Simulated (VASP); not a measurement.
# Gap, carriers and strain in BaS (Fm-3m), part 7 of 9

Aim: the gap of BaS, the masses at its band edges and their response to strain. The start is a cell from a database of measured crystal structures.

VASP 6.6.1, plane waves and PAW; the level of theory is named at each step.

So far, least gap on mesh and path (eV): step 3 (bands on a dense mesh, PBE) 2.11; step 5 (bands with spin-orbit coupling, PBE, spin-orbit coupling) 2.06; step 8 (bands on the mesh of the strain series, PBE) 2.11; step 10 (bands of the strained cell, strain hydrostatic -0.5 %, PBE) 2.08.

**14. Bands of the strained cell, strain along x -0.5 %**

Level of this step: PBE; plane waves and PAW (Ba_sv, S) (VASP).

INCAR

```
SYSTEM = BaS
PREC = Accurate
ENCUT = 400
EDIFF = 1E-06
NELM = 100
ISMEAR = 0
SIGMA = 0.02
LREAL = .FALSE.
ALGO = Normal
GGA = PE
NBANDS = 20
LORBIT = 11
LWAVE = .FALSE.
LCHARG = .FALSE.
KPAR = 4
ISIF = 2
```

POSCAR

```
BaS
1.0
    0.0000000000      3.1937500000      3.1937500000
    3.1777812500      0.0000000000      3.1937500000
    3.1777812500      3.1937500000      0.0000000000
Ba S
1 1
Direct
    0.0000000000      0.0000000000      0.0000000000
    0.5000000000      0.5000000000      0.5000000000
```

KPOINTS

```
Automatic mesh
0
Gamma
8 8 8
0 0 0
```

KPOINTS_OPT

```
Line mode
16
Line-mode
Reciprocal
  0.00000000   0.00000000   0.00000000 GAMMA
  0.50000000   0.00000000   0.50000000 X

  0.50000000   0.00000000   0.50000000 X
  0.75251888   0.25251888   0.50000000 Y

  0.75251888   0.25251888   0.50000000 Y
  0.75251888   0.37625944   0.37625944 S

  0.75251888   0.37625944   0.37625944 S
  0.00000000   0.00000000   0.00000000 GAMMA

  0.00000000   0.00000000   0.00000000 GAMMA
  0.00000000  -0.50000000  -0.50000000 Z

  0.00000000  -0.50000000  -0.50000000 Z
  0.24748112  -0.37625944  -0.37625944 S1

  0.24748112  -0.37625944  -0.37625944 S1
  0.50000000   0.00000000   0.00000000 N

  0.50000000   0.00000000   0.00000000 N
  0.50000000  -0.25000000   0.25000000 P

  0.50000000  -0.25000000   0.25000000 P
  0.24748112  -0.50000000  -0.25251888 Y1

  0.24748112  -0.50000000  -0.25251888 Y1
  0.00000000  -0.50000000  -0.50000000 Z

  0.50000000   0.00000000   0.50000000 X
  0.50000000  -0.25000000   0.25000000 P
```

The projector-augmented-wave data sets are Ba_sv and S (PBE family, release 64).

Command:

```sh
> mpirun -np 4 vasp_std
```

Log:

```text
[... set-up lines as in an earlier step ...]
 entering main loop
       N       E                     dE             d eps       ncg     rms          rms(c)
DAV:   1     0.616001026132E+02    0.61600E+02   -0.56037E+03  2368   0.565E+02
DAV:   2    -0.741969255210E+01   -0.69020E+02   -0.63146E+02  3116   0.131E+02
DAV:   3    -0.106147830795E+02   -0.31951E+01   -0.31688E+01  3096   0.258E+01
DAV:   4    -0.106592467450E+02   -0.44464E-01   -0.44444E-01  2940   0.311E+00
[...]
DAV:  11    -0.101804218459E+02   -0.13057E-04   -0.43681E-05  2988   0.331E-02    0.963E-03
DAV:  12    -0.101804242790E+02   -0.24330E-05   -0.40155E-06  2656   0.969E-03    0.587E-03
DAV:  13    -0.101804245300E+02   -0.25101E-06   -0.13312E-06  2596   0.550E-03
   1 F= -.10180425E+02 E0= -.10180425E+02  d E =-.444539E-32
 Start KPOINTS_OPT (optional k-point list driver)
k-point batch [1-59\176]
       N       E                     dE             ncg
DAV:   1    -0.279753586760E+04   -0.25571E+05     2360
DAV:   2    -0.688822844933E+04   -0.40907E+04     3128
DAV:   3    -0.708408114189E+04   -0.19585E+03     3160
DAV:   4    -0.708704506245E+04   -0.29639E+01     2872
DAV:   5    -0.708711684684E+04   -0.71784E-01     3008
DAV:   6    -0.708711902014E+04   -0.21733E-02     2940
DAV:   7    -0.708711909312E+04   -0.72977E-04     2932
DAV:   8    -0.708711909555E+04   -0.24363E-05     1960
DAV:   9    -0.708711909577E+04   -0.21833E-06     1648
[...]
k-point batch [119-176\176]
       N       E                     dE             ncg
DAV:   1    -0.247229937972E+04   -0.29495E+05     2320
DAV:   2    -0.639817612421E+04   -0.39259E+04     3120
DAV:   3    -0.658454550812E+04   -0.18637E+03     3080
DAV:   4    -0.658723448564E+04   -0.26890E+01     2788
DAV:   5    -0.658730594086E+04   -0.71455E-01     2872
DAV:   6    -0.658730809260E+04   -0.21517E-02     2824
DAV:   7    -0.658730816499E+04   -0.72395E-04     2856
DAV:   8    -0.658730816739E+04   -0.24013E-05     1880
DAV:   9    -0.658730816765E+04   -0.25324E-06     1452
```

Wall time 16 s (4 MPI ranks of Intel Xeon 6975P-C (Granite Rapids), shared host); peak memory 0.85 GiB; 61 s of CPU time.

Parts of OUTCAR (step 14):

```text
  Total        0.8010895      0.6165853      0.6165853      0.0000000      0.0000000     -0.0000000
  in kB       19.7986605     15.2387003     15.2387003      0.0000000      0.0000000     -0.0000000
  external PRESSURE =      16.7586871 kB  Pullay stress =       0.0000000 kB

 POSITION                                       TOTAL-FORCE (eV/Angst)
 -----------------------------------------------------------------------------------
      0.00000      0.00000      0.00000         0.000000     -0.000000      0.000000
      3.17778      3.19375      3.19375         0.000000      0.000000     -0.000000
 -----------------------------------------------------------------------------------
    total drift:                               -0.000000      0.000000      0.000000

  FREE ENERGIE OF THE ION-ELECTRON SYSTEM (eV)
  ---------------------------------------------------
  free  energy   TOTEN  =       -10.1804245300 eV

  energy  without entropy=      -10.1804245300  energy(sigma->0) =      -10.18042453

[... 1 part as in an earlier step ...]

[... 2 further parts left out ...]
[key lines of the parts left out:]
E-fermi :   1.6513
```

The electronic bands at the labelled points (eV, zero at the valence-band top; v1 is the highest filled band, c1 the lowest empty one):

```
          point     v3     v2     v1    c1    c2    c3    c4
              Γ  -0.02  -0.02   0.00  3.61  3.85  3.85  3.88
0.53 of the way  -1.31  -0.19  -0.17  2.69  4.83  5.36  5.93
              X  -0.54  -0.15  -0.13  2.09  5.93  6.05  7.49
0.53 of the way  -0.74  -0.55  -0.32  2.84  6.01  6.16  6.92
              Y  -1.13  -0.51  -0.48  4.23  4.31  6.32  6.90
0.53 of the way  -1.04  -0.54  -0.52  3.48  5.31  6.45  7.04
              S  -0.95  -0.62  -0.53  3.25  5.97  6.63  6.77
0.47 of the way  -1.49  -0.95  -0.36  4.13  4.81  5.14  6.07
              Γ  -0.02  -0.02   0.00  3.61  3.85  3.85  3.88
0.47 of the way  -1.30  -0.18  -0.18  2.87  4.60  5.23  5.55
              Z  -0.51  -0.15  -0.15  2.08  5.94  6.05  7.51
0.47 of the way  -0.52  -0.39  -0.28  2.38  6.26  6.31  6.94
             S1  -0.95  -0.62  -0.53  3.25  5.97  6.63  6.77
0.47 of the way  -1.54  -0.93  -0.82  4.44  5.42  6.34  6.99
              N  -1.96  -1.11  -1.11  5.55  5.69  6.31  6.32
0.53 of the way  -1.46  -0.86  -0.77  4.65  4.82  6.71  6.84
              P  -1.15  -0.51  -0.51  4.30  4.30  6.29  6.88
0.53 of the way  -0.97  -0.62  -0.56  3.30  5.93  6.60  6.80
             Y1  -1.13  -0.51  -0.48  4.23  4.31  6.32  6.90
0.47 of the way  -0.72  -0.52  -0.34  2.81  6.05  6.13  6.94
              Z  -0.51  -0.15  -0.15  2.08  5.94  6.05  7.51
      jump to X  -0.54  -0.15  -0.13  2.09  5.93  6.05  7.49
0.53 of the way  -0.73  -0.55  -0.34  2.84  6.08  6.10  6.94
              P  -1.15  -0.51  -0.51  4.30  4.30  6.29  6.88
```

Of the projections kept (Ba, S), the largest for each band there; the rest of the weight can lie on other orbitals:

```
point      v3      v2      v1       c1       c2       c3       c4
    Γ  S 0.97  S 0.97  S 0.96  Ba 0.50  Ba 1.00  Ba 1.00  Ba 1.00
    X  S 0.79  S 0.91  S 0.90  Ba 1.00  Ba 0.99  Ba 0.80  Ba 1.00
    Y  S 0.85  S 0.80  S 0.80  Ba 0.80  Ba 0.80  Ba 0.87  Ba 1.00
    S  S 0.82  S 0.84  S 0.79  Ba 0.86  Ba 0.77  Ba 0.86  Ba 1.00
    Γ  S 0.97  S 0.97  S 0.96  Ba 0.50  Ba 1.00  Ba 1.00  Ba 1.00
    Z  S 0.79  S 0.90  S 0.90  Ba 1.00  Ba 1.00  Ba 0.78  Ba 1.00
```

The electronic bands as a text plot (rows in eV, shown from -2.0 to 8.1 only; labels by their first letter):

```
    7.9 |   +  +  +    +              +  +       +    +    +
    7.5 |      +++++++     +      +  ++++ +        ++ + +++++++++
    7.0 |     +  + ++++   +              + ++   ++++++ ++++ +  ++
    6.6 |  +      +   ++   +        +   +++  + ++++  +++   +  +
    6.2 |    +  ++++++  +++ +    +    ++++ +++++   ++   +++++++++
    5.8 |     +++     ++ + ++      +++++  +   +       +      + +
    5.4 | + +++    +    + +  +  +  ++      +++++     + +  +
    4.9 |+++ +       +   +++++++++++        +   ++  +           +
    4.5 |   +              ++    ++              ++     ++
    4.1 |+++        +   + +++++ ++         +       +     +
    3.7 |++          + +    +++++         +         ++  +       +
    3.3 |  +       +  +          +       +            ++  +
    2.9 |   +     +               ++                       +   +
    2.4 |    ++                     +   +                     +
    2.0 |      +++                   +++                    ++
    1.6 |
    1.2 |
    0.8 |
    0.3 |
   -0.1 |*********          ************                    ***
   -0.5 | *    ***************        *****       ***************
   -0.9 |  *  *    * ********    *   *   *********   ******    **
   -1.3 |   **      *  **  *      ***      *     ****
   -1.7 |                **                 *****
         Γ      X   Y  S       Γ       Z S    N    P     Y  Z|X P
```

On this path the gap is indirect, 2.08 eV, with the valence top at Γ and the conduction bottom at Z. The least direct gap is 2.22 eV.

**15. Strained cell, atoms relaxed, strain along x 0.5 %**

INCAR, as its differences from that of step 14:

```diff
@@ -10,3 +10,3 @@
 GGA = PE
-NBANDS = 20
+NBANDS = 14
 LORBIT = 11
@@ -15,2 +15,5 @@
 KPAR = 4
+IBRION = 2
+NSW = 30
 ISIF = 2
+EDIFFG = -0.003
```

POSCAR

```
BaS
1.0
    0.0000000000      3.1937500000      3.1937500000
    3.2097187500      0.0000000000      3.1937500000
    3.2097187500      3.1937500000      0.0000000000
Ba S
1 1
Direct
    0.0000000000      0.0000000000      0.0000000000
    0.5000000000      0.5000000000      0.5000000000
```

KPOINTS is that of step 14.

Command:

```sh
> mpirun -np 4 vasp_std
```

Log:

```text
[... set-up lines as in an earlier step ...]
 entering main loop
       N       E                     dE             d eps       ncg     rms          rms(c)
DAV:   1     0.721621470258E+02    0.72162E+02   -0.58644E+03  1652   0.801E+02
DAV:   2    -0.648698179171E+01   -0.78649E+02   -0.71431E+02  2216   0.163E+02
DAV:   3    -0.105894496201E+02   -0.41025E+01   -0.40721E+01  2180   0.391E+01
DAV:   4    -0.106676114669E+02   -0.78162E-01   -0.78144E-01  2144   0.572E+00
[...]
DAV:  11    -0.101863535043E+02   -0.10742E-03   -0.13942E-04  2048   0.702E-02    0.165E-02
DAV:  12    -0.101863576176E+02   -0.41133E-05   -0.79995E-06  1940   0.185E-02    0.556E-03
DAV:  13    -0.101863574296E+02    0.18801E-06   -0.48713E-07  1564   0.446E-03
   1 F= -.10186357E+02 E0= -.10186357E+02  d E =-.101864E+02
[...]
reached required accuracy - stopping structural energy minimisation
```

The job ended after 5.2 s (4 MPI ranks; peak memory 0.72 GiB).

From OUTCAR (step 15):

```text
  Total        0.3732879      0.5463171      0.5463171      0.0000000      0.0000000     -0.0000000
  in kB        9.1338887     13.3676970     13.3676970      0.0000000      0.0000000     -0.0000000
  external PRESSURE =      11.9564276 kB  Pullay stress =       0.0000000 kB

 POSITION                                       TOTAL-FORCE (eV/Angst)
 -----------------------------------------------------------------------------------
      0.00000      0.00000      0.00000         0.000000      0.000000      0.000000
      3.20972      3.19375      3.19375         0.000000      0.000000      0.000000
 -----------------------------------------------------------------------------------
    total drift:                               -0.000000      0.000000      0.000000

  FREE ENERGIE OF THE ION-ELECTRON SYSTEM (eV)
  ---------------------------------------------------
  free  energy   TOTEN  =       -10.1863574296 eV

  energy  without entropy=      -10.1863574296  energy(sigma->0) =      -10.18635743

[... 2 parts as in an earlier step ...]

[... 2 further parts left out ...]
[key lines of the parts left out:]
E-fermi :   1.5346
```

The forces vanish from the start, and no atom moves.

**16. Bands of the strained cell, strain along x 0.5 %**

INCAR, as its differences from that of step 15:

```diff
@@ -10,3 +10,3 @@
 GGA = PE
-NBANDS = 14
+NBANDS = 20
 LORBIT = 11
@@ -15,5 +15,2 @@
 KPAR = 4
-IBRION = 2
-NSW = 30
 ISIF = 2
-EDIFFG = -0.003
```

POSCAR is that of step 15.

KPOINTS is that of step 15.

KPOINTS_OPT

```
Line mode
16
Line-mode
Reciprocal
  0.00000000   0.00000000   0.00000000 GAMMA
  0.50000000   0.00000000   0.50000000 X

  0.50000000   0.00000000   0.50000000 X
  0.25248137  -0.24751863   0.50000000 Y

  0.25248137  -0.24751863   0.50000000 Y
  0.00000000  -0.37375931   0.37375931 S

  0.00000000  -0.37375931   0.37375931 S
  0.00000000   0.00000000   0.00000000 GAMMA

  0.00000000   0.00000000   0.00000000 GAMMA
  0.00000000   0.50000000   0.50000000 Z

  0.00000000   0.50000000   0.50000000 Z
  0.00000000   0.37375931   0.62624069 S1

  0.00000000   0.37375931   0.62624069 S1
  0.00000000   0.00000000   0.50000000 N

  0.00000000   0.00000000   0.50000000 N
  0.50000000   0.25000000   0.75000000 P

  0.50000000   0.25000000   0.75000000 P
  0.25248137   0.50000000   0.75248137 Y1

  0.25248137   0.50000000   0.75248137 Y1
  0.00000000   0.50000000   0.50000000 Z

  0.50000000   0.00000000   0.50000000 X
  0.50000000   0.25000000   0.75000000 P
```

Command:

```sh
> mpirun -np 4 vasp_std
```

Log:

```text
[... set-up lines as in an earlier step ...]
 entering main loop
       N       E                     dE             d eps       ncg     rms          rms(c)
DAV:   1     0.659408839438E+02    0.65941E+02   -0.55612E+03  2360   0.559E+02
DAV:   2    -0.713724932271E+01   -0.73078E+02   -0.66732E+02  3140   0.133E+02
DAV:   3    -0.106138259776E+02   -0.34766E+01   -0.34480E+01  3088   0.270E+01
DAV:   4    -0.106681286440E+02   -0.54303E-01   -0.54274E-01  2972   0.349E+00
[...]
DAV:  11    -0.101863544109E+02   -0.19750E-04   -0.48019E-05  2980   0.334E-02    0.971E-03
DAV:  12    -0.101863570270E+02   -0.26161E-05   -0.39264E-06  2652   0.963E-03    0.581E-03
DAV:  13    -0.101863573344E+02   -0.30741E-06   -0.13303E-06  2652   0.548E-03
   1 F= -.10186357E+02 E0= -.10186357E+02  d E =-.333498E-22
 Start KPOINTS_OPT (optional k-point list driver)
k-point batch [1-59\176]
       N       E                     dE             ncg
DAV:   1    -0.276820949217E+04   -0.24737E+05     2360
DAV:   2    -0.694204974563E+04   -0.41738E+04     3068
DAV:   3    -0.714580440282E+04   -0.20375E+03     3088
DAV:   4    -0.714928154247E+04   -0.34771E+01     2948
DAV:   5    -0.714937543993E+04   -0.93897E-01     2976
DAV:   6    -0.714937833670E+04   -0.28968E-02     2988
DAV:   7    -0.714937843608E+04   -0.99378E-04     2852
DAV:   8    -0.714937843964E+04   -0.35668E-05     2080
DAV:   9    -0.714937843987E+04   -0.22280E-06     1652
[...]
k-point batch [119-176\176]
       N       E                     dE             ncg
DAV:   1    -0.254682831779E+04   -0.29340E+05     2320
DAV:   2    -0.651194920382E+04   -0.39651E+04     3056
DAV:   3    -0.669640806826E+04   -0.18446E+03     3096
DAV:   4    -0.669909697903E+04   -0.26889E+01     2788
DAV:   5    -0.669916788649E+04   -0.70907E-01     2920
DAV:   6    -0.669917011880E+04   -0.22323E-02     2800
DAV:   7    -0.669917019722E+04   -0.78426E-04     2840
DAV:   8    -0.669917020003E+04   -0.28042E-05     1904
DAV:   9    -0.669917020027E+04   -0.24447E-06     1528
```

The job ended after 16 s (4 MPI ranks; peak memory 0.87 GiB).

Parts of OUTCAR (step 16):

```text
  Total        0.3744169      0.5474488      0.5474488      0.0000000      0.0000000      0.0000000
  in kB        9.1615130     13.3953880     13.3953880      0.0000000      0.0000000      0.0000000
  external PRESSURE =      11.9840963 kB  Pullay stress =       0.0000000 kB

 POSITION                                       TOTAL-FORCE (eV/Angst)
 -----------------------------------------------------------------------------------
      0.00000      0.00000      0.00000        -0.000000      0.000000      0.000000
      3.20972      3.19375      3.19375         0.000000      0.000000      0.000000
 -----------------------------------------------------------------------------------
    total drift:                               -0.000000      0.000000      0.000000

  FREE ENERGIE OF THE ION-ELECTRON SYSTEM (eV)
  ---------------------------------------------------
  free  energy   TOTEN  =       -10.1863573344 eV

  energy  without entropy=      -10.1863573344  energy(sigma->0) =      -10.18635733

[... 2 parts as in an earlier step ...]

[... 1 further part left out ...]
[key lines of the parts left out:]
E-fermi :   1.5628
```

Electronic bands along the path, in eV, zero at the valence-band top; v1 is the highest filled band, c1 the lowest empty one:

```
          point     v3     v2     v1    c1    c2    c3    c4
              Γ  -0.02   0.00   0.00  3.57  3.84  3.87  3.87
0.53 of the way  -1.29  -0.19  -0.17  2.72  4.77  5.34  5.92
              X  -0.53  -0.16  -0.14  2.11  5.91  6.00  7.44
0.47 of the way  -0.61  -0.53  -0.31  2.67  6.04  6.30  6.80
              Y  -1.12  -0.51  -0.50  4.25  4.32  6.25  6.85
0.47 of the way  -1.06  -0.55  -0.52  3.63  5.14  6.36  6.96
              S  -0.96  -0.62  -0.57  3.32  5.94  6.55  6.73
0.53 of the way  -1.33  -0.84  -0.32  4.01  4.61  4.83  5.65
              Γ  -0.02   0.00   0.00  3.57  3.84  3.87  3.87
0.53 of the way  -1.28  -0.17  -0.17  2.71  4.80  5.34  5.91
              Z  -0.55  -0.14  -0.14  2.11  5.91  5.99  7.46
0.53 of the way  -0.56  -0.45  -0.31  2.50  6.32  6.34  6.78
             S1  -0.96  -0.62  -0.57  3.32  5.94  6.55  6.73
0.53 of the way  -1.61  -0.95  -0.87  4.67  5.39  6.29  6.91
              N  -1.93  -1.08  -1.08  5.52  5.67  6.28  6.29
0.53 of the way  -1.43  -0.83  -0.75  4.61  4.77  6.71  6.84
              P  -1.11  -0.49  -0.49  4.25  4.25  6.29  6.87
0.53 of the way  -0.95  -0.61  -0.54  3.28  5.93  6.56  6.74
             Y1  -1.12  -0.51  -0.50  4.25  4.32  6.25  6.85
0.53 of the way  -0.62  -0.56  -0.29  2.70  6.06  6.26  6.79
              Z  -0.55  -0.14  -0.14  2.11  5.91  5.99  7.46
      jump to X  -0.53  -0.16  -0.14  2.11  5.91  6.00  7.44
0.47 of the way  -0.62  -0.53  -0.29  2.67  6.09  6.24  6.77
              P  -1.11  -0.49  -0.49  4.25  4.25  6.29  6.87
```

Of the projections kept (Ba, S), the largest for each band there; the rest of the weight can lie on other orbitals:

```
point      v3      v2      v1       c1       c2       c3       c4
    Γ  S 0.97  S 0.97  S 0.97  Ba 0.51  Ba 1.00  Ba 1.00  Ba 1.00
    X  S 0.79  S 0.91  S 0.90  Ba 1.00  Ba 0.98  Ba 0.81  Ba 1.00
    Y  S 0.84  S 0.81  S 0.81  Ba 0.80  Ba 0.80  Ba 0.87  Ba 1.00
    S  S 0.82  S 0.84  S 0.80  Ba 0.86  Ba 0.77  Ba 0.86  Ba 1.00
    Γ  S 0.97  S 0.97  S 0.97  Ba 0.51  Ba 1.00  Ba 1.00  Ba 1.00
    Z  S 0.80  S 0.91  S 0.91  Ba 1.00  Ba 1.00  Ba 0.79  Ba 1.00
```

The electronic bands as a text plot (rows in eV, shown from -1.9 to 8.1 only; labels by their first letter):

```
    7.9 |   +  +       +                 +       +    +        +
    7.5 |      +++++++     +          +++ +        ++   +++++++++
    7.1 |     +  + + +++  +       +  +  ++  +   + +++++++ + +  ++
    6.6 |  +      + + ++   +        +   ++++ + ++++   ++ + +  +
    6.2 |    +   +++++  + + +          +++ +++++   +++  +++++ +++
    5.8 |     ++++    ++ + ++    + + +++  +   +       +     ++ +
    5.4 | + +++    +    +++  +     ++      +++++     + +  +
    5.0 |+++ +       +   +++++++++++        +   ++      +
    4.6 |   +            + ++    ++              ++ +    +      +
    4.1 | ++        +   + +++++ ++         +       +     +
    3.7 |++          +      +++++         +         +   +       +
    3.3 |  +       +  ++         +                   +++  +
    2.9 |   +     +               ++     +                     +
    2.5 |    ++                     +   +                  +  +
    2.0 |      +++                   +++                    ++
    1.6 |
    1.2 |
    0.8 |
    0.4 |
    0.0 |*********          ************                    ***
   -0.5 | *    ***************  *     *****       ***************
   -0.9 |  *  *    * ********    *   *   *********  ***** *    **
   -1.3 |   **      *   *  *      ***     **     ***     *
   -1.7 |                **                 *****
         Γ      X   Y  S       Γ       Z S    N    P     Y  Z|X P
```

On this path the gap is indirect, 2.11 eV, with the valence top at Γ and the conduction bottom at X. The least direct gap is 2.25 eV.

**17. Deformation of the gap**

This step: gap under strain, PBE; plane waves and PAW (VASP 6.6.1).

The slopes are differences of the gaps above.

Derived from the runs above.

Linear strain along the axis, or along all three, without spin-orbit coupling; gaps are the least on mesh and path; a direction without two finished runs is left out; the two slopes differ by curvature, or where strain splits an edge or moves it to another point. Gap under strain:

```
     strain  gap at -0.5 % (eV)  gap unstrained (eV)  gap at +0.5 % (eV)  slope under compression (eV per unit strain)  slope under tension (eV per unit strain)
hydrostatic               2.081                2.107               2.131                                          5.24                                      4.94
    along x               2.084                2.107               2.109                                          4.48                                      0.38
```

(Continued in part 8 of 9.)

[Lines on the potential files, build, host, timing and source positions are cut from VASP's logs without a mark.]

[Logs are printed without paths, hosts, clocks, repeated set-up lines and the standing remarks that a program may print on its own settings, such as how far it seeks lower states.]

[Hosts, paths, dates, database ids (printed as entryN), source tags and the programs' standing remarks are cut or masked in the printed files.]

[In band tables of VASP the shares of atoms and orbitals are scaled to a sum of 1 inside the atoms' spheres.]

[Gaps and slopes under strain along one axis are those of the sampled path and mesh points; where strain splits equal valleys, another of them can be the edge.]
